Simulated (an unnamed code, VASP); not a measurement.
# HgS (Metacinnabar) in two plane-wave programs

Aim: how closely do two programs agree when they are given the same cell, functional and k mesh? The cell is taken from a series of VASP runs on this material, whose earlier steps may have relaxed, scaled or displaced it; both programs get it as it stands.

Method: plane waves, with VASP 6.6.1 beside it; zone-centre phonons at PBEsol, in the unnamed code.

### 1. Starting point

The structure is cubic, space group F-43m (No. 216). Conventional cell: a = 5.946 Å, b = 5.946 Å, c = 5.946 Å, α = 90.00°, β = 90.00°, γ = 90.00°. Hg has 4 S at 2.57 Å nearest. Nearest to S lie 4 Hg at 2.57 Å. Farther neighbours and most contacts between anions are not listed.

### 2. The unnamed code: zone-centre phonons, PBEsol

The unnamed code runs on its default PAW (the set named soft_2) files.

Second derivatives magnify differences that forces hide, and they need a tight electronic threshold.

Input file input.yaml:

```yaml
crystal:
  lattice:
    - [0.0, 2.9730614295, 2.9730614295]
    - [2.9730614295, 0.0, 2.9730614295]
    - [2.9730614295, 2.9730614295, 0.0]
  atoms:
    - { symbol: Hg, position: [0.0, 0.0, 0.0] }
    - { symbol: S, position: [0.75, 0.75, 0.75] }
hamiltonian:
  xc: pbesol
  pseudopotentials: { kind: paw }
kpoints:
  mp_grid: { grid: [12, 12, 12] }
scf:
  occupations: { method: gaussian, width: 0.05 }
phonons:
  method: dfpt
  qpoints: [[0, 0, 0]]
```

The run is started by

```sh
> dft run input.yaml --threads 4 --pin off --max-ram 9216MiB --backend cpu --events-out ev --progress --plain --runs-dir out
```

Numbers of over 12 decimals in the logs are rounded to 6 here.

What it wrote:

```text
zone centre: on kpoints.mp_grid the ground state, and the responses unless they are solved on pairs of k-points, stand on 163 of the mesh's 1728 k-points, reduced under 8 symmetry operations, with k and −k counted as one. Each operation leaves every solved displacement unchanged or reverses it
Engine: dft, aarch64-unknown-linux-gnu
Pseudopotentials: kind: paw
Pseudopotential: Hg, paw, valence charge 20, recommended cutoff 420 eV (normal), Hg.paw
Pseudopotential: S, paw, valence charge 6, recommended cutoff 420 eV (normal), S.paw
Functional definition: PBEsol
  exchange = pbesol_x
  correlation = pbesol_c
Crystal: 2 atoms, lattice volume = 52.558 Å³
Basis set: ecut = 420 eV, 965 PW (Γ), exchange–correlation on 60×60×60 points (8 copies of the dense FFT grid, shifted against one another)
Bands: 17, of which v1, the nominal top of the filled ones, is band 13 counted from 1 (12 counted from 0)
Symmetry: 24 space group operations
k-points: 163 of 1728 (irreducible under 8 space group operations, time reversal used)
Non-local potential: Hg, projectors of the file, l = 0: 3, l = 1: 2, l = 2: 2, l = 3: 1
Non-local potential: S, projectors of the file, l = 0: 2, l = 1: 2, l = 2: 2
PAW form: soft (Blöchl's): semilocal exchange-correlation on the pseudo side does not see the compensation charge
PAW frozen core: Hg, regenerated for the run's functional, and the local potential with it (the file was generated under x = pbe(κ = 0.804, μ = 0.219515), c = pbe(β = 0.066725))
PAW frozen core: S, regenerated for the run's functional, and the local potential with it (the file was generated under x = pbe(κ = 0.804, μ = 0.219515), c = pbe(β = 0.066725))
PAW one-centre angular grid: Hg, 590 points (default); XC on 64 Gauss nodes
PAW one-centre angular grid: S, 110 points (default); XC on 64 Gauss nodes
Initial density: superposition of atomic densities (neutral atoms: chi_scale 0, normalization atom), corrected by the library's trained network
Initial wavefunctions: pseudopotential atomic-orbital guess
Functional: x = pbesol(κ = 0.804, μ = 0.123457), c = pbesol(β = 0.046)
SCF iter   1: F=—  HF=-14553.270833 eV  |F-HF|=—  |Δ(HF+E_count)|=         —  Δρ=4.73e-3  dr2=1.93e-2  ethr=1.77e-3  ⟨swp⟩=5.7  Hψ=13631  notcnv=0
preconditioner: auto → none  [insulator: Δε(μ)=0.406 eV  Ē_g=11.157 eV  σ=0.050 eV  W_gap=0.71  n_scr=14 (ndim 8)  ℏωp=21.7 eV  f_vac=0.141  D(μ)=0.05/eV (n_scr^D=0)  ε∞_Penn≈4.8]
SCF iter   2: F=—  HF=-14553.265747 eV  |F-HF|=—  |Δ(HF+E_count)|=   5.09e-3  Δρ=1.39e-3  dr2=1.16e-3  ethr=7.43e-5  ⟨swp⟩=2.0  Hψ=6084  notcnv=0
SCF iter   3: F=—  HF=-14553.265487 eV  |F-HF|=—  |Δ(HF+E_count)|=   2.60e-4  Δρ=6.10e-4  dr2=1.19e-4  ethr=4.47e-6  ⟨swp⟩=2.1  Hψ=4052  notcnv=0
SCF iter   4: F=—  HF=-14553.265495 eV  |F-HF|=—  |Δ(HF+E_count)|=   8.37e-6  Δρ=2.56e-4  dr2=1.85e-5  ethr=4.59e-7  ⟨swp⟩=2.8  Hψ=4420  notcnv=0
SCF iter   5: F=—  HF=-14553.265504 eV  |F-HF|=—  |Δ(HF+E_count)|=   8.30e-6  Δρ=2.42e-5  dr2=1.66e-7  ethr=7.11e-8  ⟨swp⟩=2.7  Hψ=4058  notcnv=0
SCF iter   6: F=—  HF=-14553.265498 eV  |F-HF|=—  |Δ(HF+E_count)|=   5.13e-6  Δρ=3.10e-6  dr2=2.73e-9  ethr=6.37e-10  ⟨swp⟩=2.0  Hψ=4110  notcnv=0
SCF iter   7: F=—  HF=-14553.265498 eV  |F-HF|=—  |Δ(HF+E_count)|=   8.35e-9  Δρ=1.76e-7  dr2=1.68e-11  ethr=1.05e-11  ⟨swp⟩=2.0  Hψ=4256  notcnv=0
SCF iter   8: F=-14553.265498 eV  HF=-14553.265498 eV  |F-HF|=5.46e-12  |Δ(HF+E_count)|=  5.09e-11  Δρ=4.09e-8  dr2=6.84e-13  ethr=1.00e-12  ⟨swp⟩=6.0  Hψ=11563  notcnv=0
SCF 1 converged in 8 iterations: F = -14553.265498 eV  dr2 = 6.84e-13
  greatest PAW one-centre occupation: 1.000 electrons in one spin orbital (limit 2), on the Hg atom at site 0 (counted from 0), in its partial waves of l = 0
DFPT response loops at Γ: preconditioner auto → Kerker (q_TF=auto, 2.426 Å⁻¹) (partly filled bands, converged f_vac=0.127); β = 1.00, the filter's whole step (`scf.mixing.beta` (0.50) is not read by the response loops under this deck's `scf.mixing.preconditioner`; to damp them name `kerker` or `kerker_dos`, under which they read `scf.mixing.beta`, and type it under 1.00, their step now; both keys bind the ground state too); Broyden in place of MSR1
SCF converged after 8 iterations
Free energy (F): -14553.265498 eV
Harris-Foulkes:  -14553.265498 eV  (|F-HF|=5.46e-12)
Internal energy: -14553.265441 eV  (E = F + TS)
E sigma→0 (E₀):  -14553.265470 eV
Entropy (-TS):   -0.000058 eV (-0.029 meV/atom)
Fermi energy:    7.465171 eV
--- Per-component energies (eV) ---
  E_band       = -511.475982
  E_kinetic    = 707.750670
  E_local      = -3500.728473  (includes V_loc(G=0)·N_el)
  E_nonlocal   = 105.642598
  E_hartree    = 1485.020705
  E_xc         = -313.458876
  E_vxc        = -346.957070  (∫ρ·V_xc dr)
  E_paw        = -10384.363571  (= ΣΔE_a)
  E_vpaw       = -447.225973  (= ΣTr[D̂ρ^β])
  E_aug_tail   = 0.000903  (compensation charges beyond the density's cutoff)
  E_ewald      = -2653.519998
  E_core_change = 0.390601  (= ΣΔE_core)
  E_smearing   = -0.000058  (= −TS)
  E_closure    = -0.000000  (closes the sum)
  Σ components = -14553.265498   (vs F -14553.265498, Δ=0.00e0)
--- Band table (eV; the first three rows and the last of 163) ---
  k-point 0: bands = [... 9 lower, 1.4438, 6.8373, 7.4452, 7.4452, 7.4452, 13.4203, 13.4203, 13.4203]
  k-point 1: bands = [... 9 lower, 1.4424, 6.3085, 7.3805, 7.3805, 7.8757, 13.1825, 13.5124, 13.5124]
  k-point 2: bands = [... 9 lower, 1.4416, 5.4727, 7.2084, 7.2084, 8.3924, 12.8769, 13.7382, 13.7382]
  k-point 162: bands = [... 9 lower, 2.1341, 2.5018, 4.8355, 5.2563, 11.0913, 12.6637, 14.0368, 15.1944]
--- Phonons (Γ-DFPT): 2 representative perturbations + reference, on 163 of 1728 k-points (Σ response iterations 6) ---
  k mesh reduced under 8 symmetry operations, with k and −k counted as one. Each operation leaves every solved displacement unchanged or reverses it
  ASR residual: 3.091e-5 → 0.000e0 eV/Å²; symmetrization residual: 2.656e-6 eV/Å²
  ASR residual per site (eV/Å²): 3.09e-5 2.95e-6
  Γ frequencies (cm⁻¹): 0.00 0.00 0.00 154.31 154.31 154.31
  non-analytic LO–TO correction: not included (Born effective charges unavailable; polar crystals: no LO–TO splitting at Γ)
--- Phonons (arbitrary-q DFPT): 1 explicit q-point ---
  q = [0, 0, 0] (of the zone-centre solve; hermiticity 2.20e-6, symmetrization 3.10e-13): -0.00 0.00 0.00 154.31 154.31 154.31
  sum rule: each row above includes the acoustic sum rule's correction from the zone centre's row sums; it moved no ω² by more than (0.20 cm⁻¹)²
```

Run time: 11 s. Hardware: 4 threads of Arm Neoverse V1, shared host; peak memory 0.65 GiB.

In the SCF lines HF is the Harris–Foulkes energy and dr2 the Hartree energy of the density residual, in eV; the loop may stop once dr2 is under the threshold and the program's other checks hold. Hψ counts applications of the Hamiltonian.

### 3. VASP: zone-centre phonons, PBEsol

The same cell, functional, mesh and smearing now go to VASP, with its own data sets and cutoff.

Lines of VASP's logs that name or quote its potential files are left out.

Input file INCAR:

```
SYSTEM = HgS
PREC = Accurate
ENCUT = 500
EDIFF = 1E-08
NELM = 100
ISMEAR = 0
SIGMA = 0.05
LREAL = .FALSE.
ALGO = Normal
GGA = PS
NBANDS = 15
LORBIT = 11
LWAVE = .FALSE.
LCHARG = .FALSE.
KPAR = 4
IBRION = 8
ISIF = 2
```

Input file POSCAR:

```
HgS
1.0
    0.0000000000      2.9730614295      2.9730614295
    2.9730614295      0.0000000000      2.9730614295
    2.9730614295      2.9730614295      0.0000000000
Hg S
1 1
Direct
    0.0000000000      0.0000000000      0.0000000000
    0.7500000000      0.7500000000      0.7500000000
```

Input file KPOINTS:

```
Automatic mesh
0
Gamma
12 12 12
0 0 0
```

The projector-augmented-wave data sets are Hg and S (PBE family, release 64).

The run is started by

```sh
> mpirun -np 4 vasp_std
```

What it wrote:

```text
[banner, memory and clock lines left out]
running    4 mpi-ranks, on    1 nodes
 distrk:  each k-point on    1 cores,    4 groups
 distr:  one band on    1 cores,    1 groups

 POSCAR found type information on POSCAR HgS
 POSCAR found :  2 types and       2 ions
|                                                                             |
|               ----> ADVICE to this user running VASP <----                  |
|                                                                             |
|     You enforced a specific xc type in the INCAR file but a different       |
|     [... a line on the potential file left out ...]
|     I HOPE YOU KNOW WHAT YOU ARE DOING!                                     |
|                                                                             |

 LDA part: xc-table for (Slater+PW92), standard interpolation
 POSCAR, INCAR and KPOINTS ok, starting setup
 FFT: planning ... GRIDC
 FFT: planning ... GRID_SOFT
 FFT: planning ... GRID
 WAVECAR not read
 entering main loop
       N       E                     dE             d eps       ncg     rms          rms(c)
DAV:   1     0.110712757737E+03    0.11071E+03   -0.84728E+03  2168   0.104E+03
DAV:   2    -0.127932651580E+01   -0.11199E+03   -0.10492E+03  2517   0.253E+02
DAV:   3    -0.565000888485E+01   -0.43707E+01   -0.43547E+01  2734   0.516E+01
DAV:   4    -0.567969473199E+01   -0.29686E-01   -0.29681E-01  2650   0.434E+00
DAV:   5    -0.568011266569E+01   -0.41793E-03   -0.41793E-03  2881   0.503E-01    0.934E+00
DAV:   6    -0.528390373918E+01    0.39621E+00   -0.71521E-01  3222   0.128E+01    0.728E+00
DAV:   7    -0.527406288500E+01    0.98409E-02   -0.14527E-01  2545   0.288E+00    0.330E+00
DAV:   8    -0.527051427899E+01    0.35486E-02   -0.16362E-02  2657   0.165E+00    0.206E-01
DAV:   9    -0.527013654619E+01    0.37773E-03   -0.17922E-03  2748   0.664E-01    0.546E-02
DAV:  10    -0.527016055789E+01   -0.24012E-04   -0.18866E-04  2580   0.126E-01    0.636E-02
DAV:  11    -0.527016456101E+01   -0.40031E-05   -0.76960E-06  2874   0.222E-02    0.467E-02
DAV:  12    -0.527017036951E+01   -0.58085E-05   -0.14562E-05  2440   0.488E-02    0.237E-02
DAV:  13    -0.527017021608E+01    0.15342E-06   -0.17934E-06  2783   0.109E-02    0.789E-03
DAV:  14    -0.527017023097E+01   -0.14881E-07   -0.10280E-07  2538   0.330E-03    0.139E-03
DAV:  15    -0.527017021980E+01    0.11164E-07   -0.59833E-08  2573   0.257E-03    0.305E-03
DAV:  16    -0.527017022429E+01   -0.44856E-08   -0.44598E-09  1731   0.686E-04
   1 F= -.52701702E+01 E0= -.52701414E+01  d E =-.576031E-04
 Linear response reoptimize wavefunctions to high precision
DAV:   1    -0.527017023267E+01   -0.83799E-08   -0.15725E-09  2144   0.585E-04
DAV:   2    -0.527017023275E+01   -0.80036E-10   -0.28749E-10  1339   0.131E-04
 Linear response DOF=           2
 Linear response progress:
  Degree of freedom:   1/  2
       N       E                     dE             d eps       ncg     rms          rms(c)
RMM:   1    -0.379642476963E+00   -0.37964E+00   -0.15336E-01 13518   0.281E+00
RMM:   2    -0.377502132074E+00    0.21403E-02   -0.20326E-03 12892   0.333E-01    0.156E-01
RMM:   3    -0.376983240286E+00    0.51889E-03   -0.56902E-05 14537   0.492E-02    0.959E-02
RMM:   4    -0.376399841190E+00    0.58340E-03   -0.47972E-05 13892   0.431E-02    0.116E-02
RMM:   5    -0.376387802709E+00    0.12038E-04   -0.16404E-06 14677   0.848E-03    0.169E-03
RMM:   6    -0.376390245973E+00   -0.24433E-05   -0.72729E-08 14657   0.168E-03    0.556E-04
RMM:   7    -0.376389789081E+00    0.45689E-06   -0.27031E-08 14319   0.812E-04    0.119E-04
RMM:   8    -0.376390262359E+00   -0.47328E-06   -0.53580E-09 15016   0.237E-04    0.644E-05
RMM:   9    -0.376390320893E+00   -0.58534E-07   -0.42226E-09 13929   0.128E-04    0.129E-05
RMM:  10    -0.376390305110E+00    0.15784E-07   -0.27025E-09 15565   0.466E-05    0.494E-06
RMM:  11    -0.376390308003E+00   -0.28936E-08   -0.62783E-09 15505   0.287E-05    0.119E-06
 first order change of Fermi-energy  -0.12244E-03
 force on displaced ion       1 direction 1 :  -2.559   0.000   0.000
 Linear response progress:
  Degree of freedom:   2/  2
       N       E                     dE             d eps       ncg     rms          rms(c)
RMM:   1    -0.105885136988E+00   -0.10589E+00    0.28934E-02 20969   0.191E+00
RMM:   2    -0.105309672403E+00    0.57546E-03   -0.17282E-03 12913   0.328E-01    0.182E-01
RMM:   3    -0.105372335478E+00   -0.62663E-04   -0.62102E-05 13453   0.553E-02    0.102E-01
RMM:   4    -0.105577802838E+00   -0.20547E-03   -0.39526E-05 13667   0.412E-02    0.120E-02
RMM:   5    -0.105586929055E+00   -0.91262E-05   -0.11499E-06 13876   0.698E-03    0.419E-03
RMM:   6    -0.105584941235E+00    0.19878E-05   -0.10589E-07 13935   0.227E-03    0.136E-03
RMM:   7    -0.105589043159E+00   -0.41019E-05   -0.38817E-08 13843   0.952E-04    0.217E-04
RMM:   8    -0.105589084174E+00   -0.41015E-07    0.52080E-10 14177   0.246E-04    0.514E-05
RMM:   9    -0.105588886264E+00    0.19791E-06   -0.23196E-09 13512   0.110E-04    0.198E-05
RMM:  10    -0.105589011516E+00   -0.12525E-06    0.11198E-08 14660   0.428E-05    0.488E-06
RMM:  11    -0.105588982450E+00    0.29066E-07    0.25767E-08 14109   0.215E-05    0.422E-06
RMM:  12    -0.105588974700E+00    0.77500E-08    0.17764E-08 12669   0.199E-05    0.279E-07
 first order change of Fermi-energy   0.33689E-03
 force on displaced ion       2 direction 1 :  -2.561   0.000   0.000
 Linear response finished
```

From OUTCAR (step 3):

```text
ion  position               nearest neighbor table
   1  0.000  0.000  0.000-   2 2.57   2 2.57   2 2.57   2 2.57
   2  0.750  0.750  0.750-   1 2.57   1 2.57   1 2.57   1 2.57

  LATTYP: Found a face centered cubic cell.
 ALAT       =     5.9461228590

 Subroutine GETGRP returns: Found 24 space group operations
 (whereof 24 operations were pure point group operations)

The static configuration has the point symmetry T_d .

 Found     72 irreducible k-points:

   k-points           NKPTS =     72   k-points in BZ     NKDIM =     72   number of bands    NBANDS=     15

   dimension x,y,z NGX =    32 NGY =   32 NGZ =   32
   dimension x,y,z NGXF=    64 NGYF=   64 NGZF=   64

   ENCUT  =  500.0 eV  36.75 Ry    6.06 a.u.   7.67  7.67  7.67*2*pi/ulx,y,z

   NELECT =      18.0000    total number of electrons

 k-points in reciprocal lattice and weights: Automatic mesh
   0.00000000  0.00000000  0.00000000       0.001
   0.08333333  0.00000000  0.00000000       0.005
   0.16666667  0.00000000  0.00000000       0.005
   0.25000000  0.00000000  0.00000000       0.005
   0.33333333  0.00000000  0.00000000       0.005
   0.41666667  0.00000000  0.00000000       0.005
   0.50000000  0.00000000  0.00000000       0.002
   0.08333333  0.08333333  0.00000000       0.003
   0.16666667  0.08333333  0.00000000       0.014
[...]
-0.33333333  0.50000000  0.16666667       0.007
  -0.25000000  0.50000000  0.25000000       0.003

 average (electrostatic) potential at core
       1 -40.8646       2 -89.7397

  Total       -0.5432331     -0.5432331     -0.5432331     -0.0000000      0.0000000     -0.0000000
  in kB      -16.5598015    -16.5598015    -16.5598015     -0.0000000      0.0000000     -0.0000000
  external PRESSURE =     -16.5598015 kB  Pullay stress =       0.0000000 kB

  energy-cutoff  :      500.00
  volume of cell :       52.56
      direct lattice vectors                 reciprocal lattice vectors
     0.000000000  2.973061429  2.973061429    -0.168176814  0.168176814  0.168176814
     2.973061429  0.000000000  2.973061429     0.168176814 -0.168176814  0.168176814
     2.973061429  2.973061429  0.000000000     0.168176814  0.168176814 -0.168176814

 POSITION                                       TOTAL-FORCE (eV/Angst)
 -----------------------------------------------------------------------------------
      0.00000      0.00000      0.00000         0.000000     -0.000000     -0.000000
      4.45959      4.45959      4.45959        -0.000000      0.000000      0.000000
 -----------------------------------------------------------------------------------
    total drift:                                0.000000      0.000000      0.000000

 Eigenvectors and eigenvalues of the dynamical matrix
 ----------------------------------------------------

   1 f  =    4.757657 THz    29.893239 2PiTHz  158.698348 cm-1    19.676079 meV
             X         Y         Z           dx          dy          dz
      0.000000  0.000000  0.000000     0.371127   -0.000000   -0.000000
      4.459592  4.459592  4.459592    -0.928582   -0.000000   -0.000000

   2 f  =    4.757657 THz    29.893239 2PiTHz  158.698348 cm-1    19.676079 meV
             X         Y         Z           dx          dy          dz
      0.000000  0.000000  0.000000     0.000000    0.371127    0.000000
      4.459592  4.459592  4.459592     0.000000   -0.928582    0.000000

   3 f  =    4.757657 THz    29.893239 2PiTHz  158.698348 cm-1    19.676079 meV
             X         Y         Z           dx          dy          dz
      0.000000  0.000000  0.000000     0.000000    0.000000   -0.371127
      4.459592  4.459592  4.459592     0.000000    0.000000    0.928582

   4 f/i=    0.000622 THz     0.003911 2PiTHz    0.020762 cm-1     0.002574 meV
             X         Y         Z           dx          dy          dz
      0.000000  0.000000  0.000000    -0.101056   -0.401471    0.831188
      4.459592  4.459592  4.459592    -0.040389   -0.160456    0.332202

   5 f/i=    0.000622 THz     0.003911 2PiTHz    0.020762 cm-1     0.002574 meV
             X         Y         Z           dx          dy          dz
      0.000000  0.000000  0.000000     0.843656    0.299123    0.247051
      4.459592  4.459592  4.459592     0.337185    0.119551    0.098739

   6 f/i=    0.000622 THz     0.003911 2PiTHz    0.020762 cm-1     0.002574 meV
             X         Y         Z           dx          dy          dz
      0.000000  0.000000  0.000000     0.374562   -0.782055   -0.332200
      4.459592  4.459592  4.459592     0.149702   -0.312565   -0.132771

 ELASTIC MODULI CONTR FROM IONIC RELAXATION (kBar)
 Direction    XX          YY          ZZ          XY          YZ          ZX
 --------------------------------------------------------------------------------
 XX          -0.0000     -0.0000     -0.0000     -0.0000      0.0000     -0.0000
 YY          -0.0000     -0.0000     -0.0000     -0.0000     -0.0000     -0.0000
 ZZ          -0.0000     -0.0000     -0.0000      0.0000     -0.0000     -0.0000
 XY          -0.0000     -0.0000      0.0000   -158.8576      0.0000      0.0000
 YZ           0.0000     -0.0000     -0.0000      0.0000   -158.8576      0.0000
 ZX          -0.0000     -0.0000     -0.0000      0.0000      0.0000   -158.8576
 --------------------------------------------------------------------------------
```

### 4. Side by side

Known differences besides the potentials themselves: the data sets hold 26 valence electrons in the unnamed code (default PAW (the set named soft_2) files) and 18 in VASP; the cutoff is 420 eV in the unnamed code and 500 eV in VASP; the unnamed code makes its cores anew for this functional, VASP keeps those of its PBE data sets; VASP leaves aspherical gradient terms in its spheres out (LASPH is not set), the unnamed code keeps them. Total energies have different zeros and are not compared.

Both answers:

| quantity | unnamed code | VASP | difference |
| --- | --- | --- | --- |
| optical mode 1 to 3 (cm⁻¹) | 154.3 | 158.7 | -2.77 % |

Modes are paired by rising frequency and degeneracy, not by their patterns, so a pair may still set unlike modes beside each other.

### 5. What came out

- r.m.s. difference of the optical zone-centre modes, each program's sorted by frequency (zone-centre phonons, PBEsol): 4.4 cm⁻¹
- difference in optical mode 1 to 3 (zone-centre phonons, PBEsol): -2.8 %

In words: The r.m.s. difference of the optical zone-centre modes, each program's sorted by frequency is 4.4 cm⁻¹ (zone-centre phonons, PBEsol). Among the rows given in per cent, the largest difference of the zone-centre phonons, PBEsol pair is in optical mode 1 to 3, -2.8 %. Such differences can come from data sets, numerical settings and the points named under the comparisons, not from the functional's error against experiment.

[Lines on the potential files, build, host, timing and source positions are cut from VASP's logs without a mark.]

[Logs are printed without paths, hosts, clocks, repeated set-up lines and the standing remarks that a program may print on its own settings, such as how far it seeks lower states.]

[Hosts, paths, dates, database ids (printed as entryN), source tags and the programs' standing remarks are cut or masked in the printed files.]
